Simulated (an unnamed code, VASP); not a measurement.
## H56C57S12 (amorphous polythiophene with methane at 500 K): VASP beside the unnamed code

Aim: how closely do two programs agree when they are given the same cell, functional and k mesh? Of the first pair: The structure shown is the start of the unnamed-code relaxation below; VASP solves that cell, so the two are compared at the walk's first step.

Calculated with the unnamed code; plane waves, with VASP 6.6.1 beside it; PBE with D4.

## Step 1: Set-up

The cell holds 125 atoms: 57 C, 12 S and 56 H. Its edges and angles: a = 12.078 Å, b = 12.078 Å, c = 12.078 Å, α = 90.0°, β = 90.0°, γ = 90.0°. As first built, before any earlier steps moved the atoms or strained the cell (in the runner's words): 2 polythiophene chains of 6 units, 5 methane placed at random, at 1.06 g/cm^3; overlaps pushed apart, then 20 ps at 800 K with MMFF94 bonds, angles, torsions, charges and radii (Halgren, J. Comput. Chem. 17, 490 (1996)) in harmonic and 12-6 forms; charges of ions scaled by 0.8. Snapshot after 30 ps at 500 K and fixed volume.

## Step 2: unnamed code: relaxation, PBE with D4

The unnamed code runs on its default PAW (the set named soft_2) files.

The two programs are compared at the cell with which this relaxation starts, whose forces are those of its first step.

Input file input.yaml:

```yaml
crystal:
  lattice:
    - [12.07807, 0.0, 0.0]
    - [0.0, 12.07807, 0.0]
    - [0.0, 0.0, 12.07807]
  atoms:
    - { symbol: C, position: [0.26649, 0.42262, 0.52061] }
    - { symbol: C, position: [0.3106, 0.53036, 0.47331] }
    - { symbol: C, position: [0.3187, 0.55424, 0.35877] }
    - { symbol: C, position: [0.33986, 0.66517, 0.34225] }
    - { symbol: C, position: [0.36833, 0.72108, 0.43701] }
    - { symbol: S, position: [0.36014, 0.63269, 0.54818] }
    - { symbol: C, position: [0.38852, 0.83894, 0.44505] }
    - { symbol: C, position: [0.40988, 0.89188, 0.54389] }
    - { symbol: C, position: [0.43441, 0.00765, 0.52968] }
    - { symbol: C, position: [0.43366, 0.04463, 0.42382] }
    - { symbol: S, position: [0.38807, 0.93622, 0.33576] }
    - { symbol: C, position: [0.45356, 0.15098, 0.3728] }
    - { symbol: C, position: [0.40775, 0.19315, 0.28056] }
    - { symbol: C, position: [0.45366, 0.30235, 0.25295] }
    - { symbol: C, position: [0.5332, 0.33926, 0.32851] }
    - { symbol: S, position: [0.53301, 0.25053, 0.43206] }
    - { symbol: C, position: [0.59371, 0.44095, 0.33167] }
    - { symbol: C, position: [0.659, 0.48865, 0.41806] }
    - { symbol: C, position: [0.68664, 0.60057, 0.38559] }
    - { symbol: C, position: [0.6451, 0.64163, 0.28245] }
    - { symbol: S, position: [0.58385, 0.52952, 0.2192] }
    - { symbol: C, position: [0.66811, 0.74378, 0.23684] }
    - { symbol: C, position: [0.65784, 0.77209, 0.12354] }
    - { symbol: C, position: [0.6868, 0.88365, 0.09996] }
    - { symbol: C, position: [0.72892, 0.93058, 0.19348] }
    - { symbol: S, position: [0.72419, 0.85139, 0.3092] }
    - { symbol: C, position: [0.77282, 0.03647, 0.19812] }
    - { symbol: C, position: [0.79988, 0.10067, 0.11044] }
    - { symbol: C, position: [0.84474, 0.19714, 0.13313] }
    - { symbol: C, position: [0.83128, 0.22078, 0.24409] }
[... 89 atom lines left out ...]
    - { symbol: H, position: [0.06711, 0.27381, 0.06837] }
    - { symbol: C, position: [0.96197, 0.58818, 0.1137] }
    - { symbol: H, position: [0.93372, 0.51597, 0.16949] }
    - { symbol: H, position: [0.04798, 0.60466, 0.13805] }
    - { symbol: H, position: [0.8998, 0.65339, 0.13028] }
    - { symbol: H, position: [0.97806, 0.5778, 0.01962] }
kpoints:
  mp_grid: { grid: [1, 1, 1] }
hamiltonian:
  xc: pbe
  dispersion: d4
scf:
  occupations: { method: fixed }
output:
  forces: true
relax:
  f_tol: 0.05
  max_steps: 150
  cell: {}
```

Run with:

```console
$ dft run input.yaml --threads 4 --pin off --max-ram 8192MiB --backend cpu --events-out ev --progress --plain --runs-dir out
```

Numbers of over 12 decimals in the logs are rounded to 6 here.

The log of the run:

```text
Engine: dft, x86_64-unknown-linux-gnu
Pseudopotentials: kind: paw
Pseudopotential: C, paw, valence charge 4, recommended cutoff 420 eV (normal), C.paw
Pseudopotential: S, paw, valence charge 6, recommended cutoff 420 eV (normal), S.paw
Pseudopotential: H, paw, valence charge 1, recommended cutoff 420 eV (normal), H.paw
Functional definition: PBE
  parameter kappa = 0.804
  parameter beta = 0.066725
  exchange = pbe_x(kappa = kappa, mu = beta*pi^2/3)
  correlation = pbe_c(beta = beta)
Crystal: 125 atoms, lattice volume = 1761.946 Å³
Basis set: ecut = 420 eV, 34457 PW (Γ), exchange–correlation on 162×162×162 points (8 copies of the dense FFT grid, shifted against one another)
Bands: 303, of which v1, the nominal top of the filled ones, is band 178 counted from 1 (177 counted from 0)
Symmetry: 1 space group operations
Space group: P1 (ITA 1), of the structure as read, at distance tolerance 1.2e-4 Å
k-points: 1
Non-local potential: C, projectors of the file, l = 0: 2, l = 1: 2, l = 2: 1
Non-local potential: S, projectors of the file, l = 0: 2, l = 1: 2, l = 2: 2
Non-local potential: H, projectors of the file, l = 0: 2, l = 1: 1
PAW form: soft (Blöchl's): semilocal exchange-correlation on the pseudo side does not see the compensation charge
PAW one-centre angular grid: C, 110 points (default); XC on 64 Gauss nodes
PAW one-centre angular grid: S, 110 points (default); XC on 64 Gauss nodes
PAW one-centre angular grid: H, 110 points (default); XC on 64 Gauss nodes
Initial density: superposition of atomic densities (neutral atoms: chi_scale 0, normalization atom), corrected by the library's trained network
Initial wavefunctions: pseudopotential atomic-orbital guess
Functional: x = pbe(κ = 0.804, μ = 0.219515), c = pbe(β = 0.066725)
SCF iter   1: F=—  HF=-26019.903016 eV  |F-HF|=—  |Δ(HF+E_count)|=         —  Δρ=6.25e-3  dr2=1.42e0  ethr=1.77e-3  ⟨swp⟩=5.0  Hψ=982  notcnv=0  defer=123
preconditioner: auto → Resta (q_TF=auto, 2.090 Å⁻¹)  ε∞=2.4  [insulator: Δε(μ)=1.583 eV  Ē_g=14.158 eV  n_scr=256 (ndim 8)  ℏωp=16.7 eV  f_vac=0.265  ε∞_Penn≈2.4]
SCF iter   2: F=—  HF=-26019.555652 eV  |F-HF|=—  |Δ(HF+E_count)|=   3.47e-1  Δρ=2.80e-3  dr2=1.14e-1  ethr=4.00e-4  ⟨swp⟩=2.0  Hψ=352  notcnv=0  defer=123
SCF iter   3: F=—  HF=-26019.559393 eV  |F-HF|=—  |Δ(HF+E_count)|=   3.74e-3  Δρ=1.21e-3  dr2=2.89e-2  ethr=3.20e-5  ⟨swp⟩=2.0  Hψ=291  notcnv=0  defer=50
automatic band count: iteration 3 solves 230 bands in place of 303: the levels show a gap, and the empty bands left out lie too high to hold charge; the band table lists the bands solved (type scf.n_extra_bands for more)
SCF iter   4: F=—  HF=-26019.565295 eV  |F-HF|=—  |Δ(HF+E_count)|=   5.90e-3  Δρ=4.06e-4  dr2=5.22e-3  ethr=8.12e-6  ⟨swp⟩=2.0  Hψ=320  notcnv=0  defer=50
SCF iter   5: F=—  HF=-26019.564875 eV  |F-HF|=—  |Δ(HF+E_count)|=   4.20e-4  Δρ=1.60e-4  dr2=8.36e-4  ethr=1.47e-6  ⟨swp⟩=2.0  Hψ=361  notcnv=0  defer=50
SCF iter   6: F=—  HF=-26019.564855 eV  |F-HF|=—  |Δ(HF+E_count)|=   1.98e-5  Δρ=6.18e-5  dr2=1.16e-4  ethr=2.35e-7  ⟨swp⟩=2.0  Hψ=306  notcnv=0  defer=48
SCF iter   7: F=—  HF=-26019.564834 eV  |F-HF|=—  |Δ(HF+E_count)|=   2.14e-5  Δρ=2.72e-5  dr2=2.16e-5  ethr=3.26e-8  ⟨swp⟩=2.0  Hψ=357  notcnv=0  defer=46
SCF iter   8: F=—  HF=-26019.567123 eV  |F-HF|=—  |Δ(HF+E_count)|=   2.29e-3  Δρ=8.32e-6  dr2=1.82e-6  ethr=6.06e-9  ⟨swp⟩=2.0  Hψ=364  notcnv=0  defer=46
SCF iter   9: F=—  HF=-26019.567124 eV  |F-HF|=—  |Δ(HF+E_count)|=   1.01e-7  Δρ=4.20e-6  dr2=5.18e-7  ethr=5.10e-10  ⟨swp⟩=2.0  Hψ=348  notcnv=0  defer=46
SCF iter  10: F=-26019.567124 eV  HF=-26019.567124 eV  |F-HF|=2.38e-8  |Δ(HF+E_count)|=  7.46e-10  Δρ=1.33e-6  dr2=5.48e-8  ethr=2.81e-11  ⟨swp⟩=3.0  Hψ=867  notcnv=0
SCF 1 converged in 10 iterations: F = -26019.567124 eV  dr2 = 5.48e-8
  greatest PAW one-centre occupation: 0.866 electrons in one spin orbital (limit 2), on the S atom at site 80 (counted from 0), in its partial waves of l = 0
relax step   1: F+E_penalty+E_count = -26019.56712350 eV  Δ(F+E_penalty+E_count) = +0.000e0 eV  max|allowed force component| = 4.996e0 eV/Å  Δτ_max = 0.0000 Å  P = +2.723 GPa  Ω = 1761.946 Å³  (10 SCF iters, dr2 threshold 1.00e-7 eV, accepted)
Crystal: 125 atoms, lattice volume = 1774.276 Å³
Basis set: ecut = 420 eV, 34715 PW (Γ), exchange–correlation on 162×162×162 points (8 copies of the dense FFT grid, shifted against one another)
Initial density: handed on by an earlier stage of this run
Initial wavefunctions: those handed on with the density
iter 1 solved again at ethr=7.55e-4 eV; its pass at ethr=3.10e-3 eV (dr2=2.69e0 eV) is discarded
SCF iter   1: F=—  HF=-26026.297293 eV  |F-HF|=—  |Δ(HF+E_count)|=         —  Δρ=1.54e-2  dr2=2.74e0  ethr=7.55e-4  ⟨swp⟩=1.0  Hψ=788  notcnv=0  defer=46
[...]
- { symbol: C, position: [0.649796, 0.633888, 0.409153] }
    - { symbol: C, position: [0.636689, 0.672838, 0.297585] }
    - { symbol: S, position: [0.578093, 0.565678, 0.208426] }
    - { symbol: C, position: [0.663892, 0.780574, 0.251663] }
    - { symbol: C, position: [0.657261, 0.811756, 0.136393] }
    - { symbol: C, position: [0.693710, 0.923013, 0.118598] }
    - { symbol: C, position: [0.727727, 0.981931, 0.220186] }
    - { symbol: S, position: [0.713962, 0.895389, 0.338310] }
    - { symbol: C, position: [0.769071, 0.096652, 0.231533] }
    - { symbol: C, position: [0.767302, 0.181143, 0.150053] }
    - { symbol: C, position: [0.816036, 0.284681, 0.188933] }
    - { symbol: C, position: [0.856006, 0.281975, 0.299840] }
    - { symbol: S, position: [0.833933, 0.148235, 0.355800] }
    - { symbol: C, position: [0.911438, 0.374957, 0.368756] }
    - { symbol: H, position: [0.146341, 0.433875, 0.499514] }
    - { symbol: H, position: [0.297519, 0.371007, 0.468438] }
    - { symbol: H, position: [0.198964, 0.358734, 0.357496] }
    - { symbol: H, position: [0.206172, 0.516629, 0.204238] }
    - { symbol: H, position: [0.268673, 0.729912, 0.181973] }
    - { symbol: H, position: [0.395020, 0.856719, 0.570110] }
    - { symbol: H, position: [0.464636, 0.066112, 0.548338] }
    - { symbol: H, position: [0.393570, 0.155163, 0.145499] }
    - { symbol: H, position: [0.465339, 0.362971, 0.124310] }
    - { symbol: H, position: [0.615808, 0.478125, 0.503671] }
    - { symbol: H, position: [0.685067, 0.686647, 0.479222] }
    - { symbol: H, position: [0.629053, 0.752741, 0.066535] }
    - { symbol: H, position: [0.698704, 0.959409, 0.033160] }
    - { symbol: H, position: [0.732315, 0.168074, 0.064541] }
    - { symbol: H, position: [0.820805, 0.361090, 0.137693] }
    - { symbol: H, position: [0.963334, 0.423902, 0.308297] }
    - { symbol: H, position: [0.970605, 0.335805, 0.430059] }
    - { symbol: H, position: [0.843814, 0.441235, 0.421104] }
    - { symbol: C, position: [0.060129, 0.661844, 0.748007] }
    - { symbol: C, position: [0.156528, 0.717563, 0.803298] }
    - { symbol: C, position: [0.234555, 0.673097, 0.879761] }
    - { symbol: C, position: [0.316085, 0.751938, 0.911902] }
    - { symbol: C, position: [0.300675, 0.858482, 0.860092] }
    - { symbol: S, position: [0.184241, 0.858419, 0.771338] }
    - { symbol: C, position: [0.366706, -0.041736, 0.871299] }
    - { symbol: C, position: [0.456193, -0.023508, 0.943365] }
    - { symbol: C, position: [0.504281, 0.083451, 0.928451] }
    - { symbol: C, position: [0.452652, 0.150188, 0.845483] }
    - { symbol: S, position: [0.343342, 0.076313, 0.784548] }
    - { symbol: C, position: [0.475864, 0.263642, 0.809446] }
    - { symbol: C, position: [0.426684, 0.326437, 0.721995] }
    - { symbol: C, position: [0.467909, 0.437218, 0.711387] }
    - { symbol: C, position: [0.550697, 0.461921, 0.789925] }
    - { symbol: S, position: [0.574922, 0.345196, 0.878801] }
[...]
- { symbol: S, position: [0.577955, 0.687113, 0.725321] }
[...]
- { symbol: S, position: [0.815840, 0.952581, 0.810955] }
[...]
- { symbol: C, position: [0.926949, 0.353186, 0.709442] }
    - { symbol: C, position: [1.008650, 0.306959, 0.781616] }
    - { symbol: S, position: [0.979525, 0.167135, 0.816046] }
    - { symbol: C, position: [1.111507, 0.359296, 0.828081] }
    - { symbol: H, position: [0.988479, 0.729419, 0.729748] }
    - { symbol: H, position: [0.093445, 0.610060, 0.662495] }
    - { symbol: H, position: [0.021701, 0.601571, 0.806511] }
    - { symbol: H, position: [0.233348, 0.585125, 0.911251] }
    - { symbol: H, position: [0.384888, 0.731467, 0.970251] }
    - { symbol: H, position: [0.485151, 0.914298, 1.005751] }
[...]
- { symbol: C, position: [0.102560, 0.080563, 0.499221] }
[...]
- { symbol: C, position: [0.954122, 0.723065, 0.469761] }
[...]
- { symbol: C, position: [0.052484, 0.918603, 0.114966] }
[...]
- { symbol: C, position: [0.152032, 0.214659, 0.105031] }
    - { symbol: H, position: [0.208175, 0.154015, 0.036402] }
    - { symbol: H, position: [0.181448, 0.303395, 0.107559] }
    - { symbol: H, position: [0.159415, 0.179912, 0.191394] }
    - { symbol: H, position: [0.059430, 0.220425, 0.085261] }
    - { symbol: C, position: [0.951966, 0.592716, 0.098738] }
    - { symbol: H, position: [0.943034, 0.501141, 0.064223] }
    - { symbol: H, position: [-0.00498554, 0.591067, 0.181074] }
    - { symbol: H, position: [0.864096, 0.645157, 0.117195] }
    - { symbol: H, position: [1.006278, 0.634073, 0.033628] }
```

The job ended after 8.2 min (4 threads of Intel Xeon Platinum 8488C (Sapphire Rapids), shared host; peak memory 1.8 GiB).

Reading the cycles: dr2 is the Hartree energy of the density residual (eV), the measure of convergence; HF is the Harris–Foulkes estimate of the energy, which meets the free energy F at convergence.

## Step 3: VASP: single point, PBE with D4, start cell, pair 1

The same cell, functional and mesh now go to VASP, with its own data sets.

Lines of VASP's logs that name or quote its potential files are left out.

Input file INCAR:

```
SYSTEM = H56C57S12
PREC = Accurate
ENCUT = 520
EDIFF = 1E-06
NELM = 120
ISMEAR = 0
SIGMA = 0.01
LREAL = Auto
ALGO = Normal
GGA = PE
IVDW = 13
NBANDS = 272
LORBIT = 11
LWAVE = .FALSE.
LCHARG = .FALSE.
ISIF = 2
LASPH = .TRUE.
GGA_COMPAT = .FALSE.
EFERMI = MIDGAP
NCORE = 4
```

Input file POSCAR:

```
H56C57S12
1.0
   12.0780700000      0.0000000000      0.0000000000
    0.0000000000     12.0780700000      0.0000000000
    0.0000000000      0.0000000000     12.0780700000
C S H
57 12 56
Direct
    0.2664912523      0.4226171897      0.5206129787
    0.3105959810      0.5303579131      0.4733123752
    0.3187015806      0.5542441797      0.3587659287
    0.3398639021      0.6651724986      0.3422483890
    0.3683287148      0.7210837493      0.4370069059
    0.3885223384      0.8389419833      0.4450462698
    0.4098833671      0.8918809048      0.5438865647
    0.4344071528      0.0076502289      0.5296789967
    0.4336620006      0.0446263352      0.4238177126
    0.4535575634      0.1509761079      0.3727996278
    0.4077472643      0.1931517204      0.2805580693
    0.4536569170      0.3023496304      0.2529460419
    0.5331977708      0.3392595009      0.3285127508
    0.5937124060      0.4409479329      0.3316672283
    0.6589960151      0.4886459509      0.4180634820
    0.6866411604      0.6005678059      0.3855914066
    0.6451030670      0.6416339697      0.2824540676
    0.6681117099      0.7437777724      0.2368424757
    0.6578368895      0.7720935547      0.1235379494
    0.6867984703      0.8836511131      0.0999580231
    0.7289161265      0.9305791405      0.1934828992
    0.7728221479      0.0364710587      0.1981194015
    0.7998794509      0.1006700574      0.1104398302
    0.8447376112      0.1971424242      0.1331338533
    0.8312834749      0.2207803068      0.2440870106
    0.8595661393      0.3179315901      0.3117716655
    0.0565404903      0.7403666314      0.7219116962
    0.1379690629      0.7937195264      0.7860527386
    0.2031781568      0.7531666897      0.8665208928
    0.2907583745      0.8199323236      0.8946379678
[... 89 atom lines left out ...]
    0.1517129806      0.2204739665      0.1820075558
    0.0671133716      0.2738103025      0.0683718508
    0.9337170591      0.5159681969      0.1694889995
    0.0479795199      0.6046578634      0.1380518576
    0.8997960767      0.6533908149      0.1302774367
    0.9780618923      0.5777992676      0.0196223403
```

Input file KPOINTS:

```
Automatic mesh
0
Gamma
1 1 1
0 0 0
```

Potentials, in the order of the species: C, S and H (PBE family, release 64).

Run with:

```console
$ mpirun -np 16 vasp_gam
```

The log of the run:

```text
[banner, memory and clock lines left out]
running   16 mpi-ranks, on    1 nodes
[...]
LDA part: xc-table for (Slater+PW92), standard interpolation
 POSCAR, INCAR and KPOINTS ok, starting setup
[...]
entering main loop
       N       E                     dE             d eps       ncg     rms          rms(c)
DAV:   1     0.263950504554E+04    0.26395E+04   -0.17212E+05   544   0.117E+03
DAV:   2    -0.489699092862E+03   -0.31292E+04   -0.29710E+04   696   0.267E+02
DAV:   3    -0.836635194651E+03   -0.34694E+03   -0.34329E+03   688   0.916E+01
DAV:   4    -0.847319772541E+03   -0.10685E+02   -0.10632E+02   696   0.185E+01
[...]
DAV:  17    -0.758951844322E+03    0.11194E-04   -0.32278E-05   688   0.142E-02    0.146E-02
DAV:  18    -0.758951836917E+03    0.74051E-05   -0.55991E-06   648   0.903E-03    0.795E-03
DAV:  19    -0.758951836130E+03    0.78708E-06   -0.58334E-06   672   0.499E-03
   1 F= -.76758884E+03 E0= -.76758884E+03  d E =0.000000E+00
```

From OUTCAR (step 3):

```text
  FREE ENERGIE OF THE ION-ELECTRON SYSTEM (eV)
  ---------------------------------------------------
  free  energy   TOTEN  =      -767.5888369418 eV

  energy  without entropy=     -767.5888369418  energy(sigma->0) =     -767.58883694
```

The run ends at a pressure of 2.63 GPa, with forces up to 5.3 eV/Å.

(Part 1 of 2 ends here.)

[Lines on the potential files, build, host, timing and source positions are cut from VASP's logs without a mark.]

[Logs are printed without paths, hosts, clocks, repeated set-up lines and the standing remarks that a program may print on its own settings, such as how far it seeks lower states.]

[Hosts, paths, dates, database ids (printed as entryN), source tags and the programs' standing remarks are cut or masked in the printed files.]

[VASP runs that did not converge can be left out without a line of their own.]

[The MMFF94 radii named for the starting cell were scaled by 0.96; in molecules described by MMFF94, hydrogen bound to N, O or S took a small fixed 12-6 site in their place.]
